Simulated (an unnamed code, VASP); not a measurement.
# SnSO4 (SnSO4 monolayer (from P2_1/c)) in two plane-wave programs, part 2 of 2

One calculation is typed for both programs; each brings its own data sets. How far apart do they land? Of the first pair: The structure shown is the start of the unnamed-code relaxation below; VASP solves that cell, so the two are compared at the walk's first step.

VASP 6.6.1 and the unnamed code.

So far: The starting structure; the unnamed code: relaxation, PBE; VASP: single point, PBE, start cell, pair 1.

### 4. Differences

Known differences besides the potentials themselves: the unnamed code cuts the interaction across the vacuum, VASP repeats the sheet with a dipole correction (LDIPOL); the cutoff is 420 eV in the unnamed code and 520 eV in VASP. Total energies have different zeros and are not compared.

Forces on 7 of the 12 atoms, those with the largest forces and the largest differences (eV/Å; atoms numbered as in POSCAR):

| atom | unnamed code x, y, z | VASP x, y, z |
| --- | --- | --- |
| S3 | 0.566, -0.114, -3.532 | 0.546, -0.119, -3.528 |
| S4 | 0.566, -0.114, 3.532 | 0.546, -0.119, 3.528 |
| O6 | 1.168, 0.014, -1.501 | 0.977, 0.008, -1.331 |
| O7 | -0.766, -1.214, -1.075 | -0.638, -1.011, -1.035 |
| O8 | -0.820, 1.175, -1.010 | -0.693, 0.977, -0.975 |
| O9 | 1.168, 0.014, 1.501 | 0.977, 0.008, 1.331 |
| O10 | -0.766, -1.214, 1.075 | -0.638, -1.011, 1.035 |

The forces differ by 112 meV/Å r.m.s., which is 10.3 % of the r.m.s. force of 1.087 eV/Å (both taken over all components). Where the cell holds vacuum, a pressure given here is an average over it and none of the material.

### 5. The unnamed code: relaxation, PBE

This run makes the geometry at which the two programs are then compared.

The structure compared here is the end of the unnamed-code relaxation.

This is the run of step 2 again, met here at its other cell.

### 6. VASP: single point, PBE, relaxed cell, pair 2

The same cell, functional, mesh and smearing now go to VASP, with its own data sets.

The input, INCAR:

```
SYSTEM = SnSO4
PREC = Accurate
ENCUT = 520
EDIFF = 1E-06
NELM = 120
ISMEAR = -1
SIGMA = 0.02
LREAL = .FALSE.
ALGO = Normal
GGA = PE
NBANDS = 56
LORBIT = 11
LWAVE = .FALSE.
LCHARG = .FALSE.
ISIF = 2
LDIPOL = .TRUE.
IDIPOL = 3
DIPOL = 0.5 0.5 0.422
LVHAR = .TRUE.
LASPH = .TRUE.
GGA_COMPAT = .FALSE.
EFERMI = MIDGAP
NELMDL = -8
KPAR = 2
```

The input, POSCAR:

```
SnSO4
1.0
    8.1614959769     -0.0958907782      0.0000000000
   -0.1216798293      5.2941681883      0.0000000000
    0.0000000000      0.0000000000     35.2213700278
Sn S O
2 2 8
Direct
    0.8275889634      0.4981911792      0.4383400354
    0.3275889634      0.9981911792      0.4052014276
    0.9417348032      0.0068352291      0.3881450620
    0.4417348032      0.5068352291      0.4553964010
    0.0150647804      0.0715237856      0.3519931778
    0.5674267535      0.5336043397      0.4229489616
    0.3731763477      0.2373499476      0.4550446320
    0.3021427018      0.6736814188      0.4439953849
    0.0674267535      0.0336043397      0.4205925014
    0.8731763477      0.7373499476      0.3884968310
    0.8021427018      0.1736814188      0.3995460781
    0.5150647804      0.5715237856      0.4915482852
```

The input, KPOINTS:

```
Automatic mesh
0
Gamma
5 6 1
0 0 0
```

Potentials, in the order of the species: Sn_d, S and O (PBE family, release 64).

Launch:

```sh
$ mpirun -np 2 vasp_std
```

Numbers of over 12 decimals in the logs are rounded to 6 here.

The log of the run:

```text
[... set-up lines as in an earlier step ...]
 entering main loop
       N       E                     dE             d eps       ncg     rms          rms(c)
DAV:   1     0.892666707120E+03    0.89267E+03   -0.32554E+04  2256   0.112E+03
DAV:   2     0.172444701444E+03   -0.72022E+03   -0.68736E+03  2632   0.256E+02
DAV:   3    -0.667380800314E+02   -0.23918E+03   -0.23575E+03  2192   0.156E+02
DAV:   4    -0.828117231606E+02   -0.16074E+02   -0.15959E+02  2104   0.537E+01
[...]
DAV:  26    -0.714444294667E+02   -0.45864E-05   -0.14383E-07  1528   0.147E-03    0.206E-04
DAV:  27    -0.714444317138E+02   -0.22471E-05   -0.86472E-08  1432   0.108E-03    0.166E-04
DAV:  28    -0.714444326796E+02   -0.96582E-06   -0.28228E-08  1336   0.822E-04
   1 F= -.71444433E+02 E0= -.71444433E+02  d E =0.000000E+00
```

Parts of OUTCAR (step 6):

```text
  Total       -0.6319728     -0.7316095     -0.8970916     -0.0385158      0.0000000      0.0000000
  in kB       -0.6655069     -0.7704304     -0.9446935     -0.0405596      0.0000000      0.0000000
  external PRESSURE =      -0.7935436 kB  Pullay stress =       0.0000000 kB

 POSITION                                       TOTAL-FORCE (eV/Angst)
 -----------------------------------------------------------------------------------
      6.69374      2.55815     15.43894         0.025276     -0.001327      0.050251
      2.55216      5.25318     14.27175         0.025276     -0.001327     -0.050251
      7.68513     -0.05412     13.67100         0.004575      0.008529     -0.140085
      3.54355      2.64091     16.03969         0.004575      0.008529      0.140085
      0.11425      0.37721     12.39768        -0.099952     -0.056274      0.221658
      4.56612      2.77058     14.89684        -0.098709     -0.008173      0.070830
      3.01680      1.22079     16.02730         0.056558      0.160730      0.005342
      2.38396      3.53761     15.63813         0.112251     -0.103486      0.043117
      0.54621      0.17144     14.81384        -0.098709     -0.008173     -0.070830
      7.03670      3.81993     13.68339         0.056558      0.160730     -0.005342
      6.52555      0.84258     14.07256         0.112251     -0.103486     -0.043117
      4.13416      2.97635     17.31300        -0.099952     -0.056274     -0.221658
 -----------------------------------------------------------------------------------
    total drift:                                0.004254     -0.001479      0.000092

  FREE ENERGIE OF THE ION-ELECTRON SYSTEM (eV)
  ---------------------------------------------------
  free  energy   TOTEN  =       -71.4444326796 eV

  energy  without entropy=      -71.4444326796  energy(sigma->0) =      -71.44443268

[... 1 part as in an earlier step ...]

[... 2 further parts left out ...]
[key lines of the parts left out:]
E-fermi :  -4.4523
```

### 7. Comparison

Both answers:

| quantity | unnamed code | VASP | difference |
| --- | --- | --- | --- |
| gap on the k mesh (eV) | 4.479 | 4.469 | +0.010 |

Forces on 7 of the 12 atoms, those with the largest forces and the largest differences (eV/Å; atoms numbered as in POSCAR):

| atom | unnamed code x, y, z | VASP x, y, z |
| --- | --- | --- |
| S3 | 0.002, 0.002, -0.005 | 0.005, 0.009, -0.140 |
| O5 | -0.001, 0.000, 0.002 | -0.100, -0.056, 0.222 |
| O7 | -0.001, -0.002, 0.000 | 0.057, 0.161, 0.005 |
| O8 | -0.001, 0.002, -0.001 | 0.112, -0.103, 0.043 |
| O10 | -0.001, -0.002, 0.000 | 0.057, 0.161, -0.005 |
| O11 | -0.001, 0.002, 0.001 | 0.112, -0.103, -0.043 |
| O12 | -0.001, 0.000, -0.002 | -0.100, -0.056, -0.222 |

The forces differ by 92 meV/Å r.m.s., where the r.m.s. force is 0.002 eV/Å in the unnamed code and 0.093 eV/Å in VASP: the atoms lie near their places of rest in the unnamed code, so a percentage would say little (all taken over all components). A gap on the mesh is an upper bound, since the band edges may lie between its points. Where the cell holds vacuum, a pressure given here is an average over it and none of the material.

### 8. Outcome

```yaml
r_m_s_force_difference_single_point_pbe_start_cell_pair_1: 10 % of the r.m.s. force
r_m_s_force_difference_single_point_pbe_relaxed_cell_pair_2: 92 meV/Å
```

**Reading.** The r.m.s. force difference is 92 meV/Å (single point, PBE, relaxed cell, pair 2), beyond the 12 meV/Å picked in this series as the mark of a large difference. What causes the difference of the single point, PBE, start cell, pair 1 pair stays open here. What causes the difference of the single point, PBE, relaxed cell, pair 2 pair stays open here. Such differences can come from data sets, numerical settings and the points named under the comparisons, not from the functional's error against experiment.

[Lines on the potential files, build, host, timing and source positions are cut from VASP's logs without a mark.]

[Logs are printed without paths, hosts, clocks, repeated set-up lines and the standing remarks that a program may print on its own settings, such as how far it seeks lower states.]

[Hosts, paths, dates, database ids (printed as entryN), source tags and the programs' standing remarks are cut or masked in the printed files.]

[VASP runs that did not converge can be left out without a line of their own.]
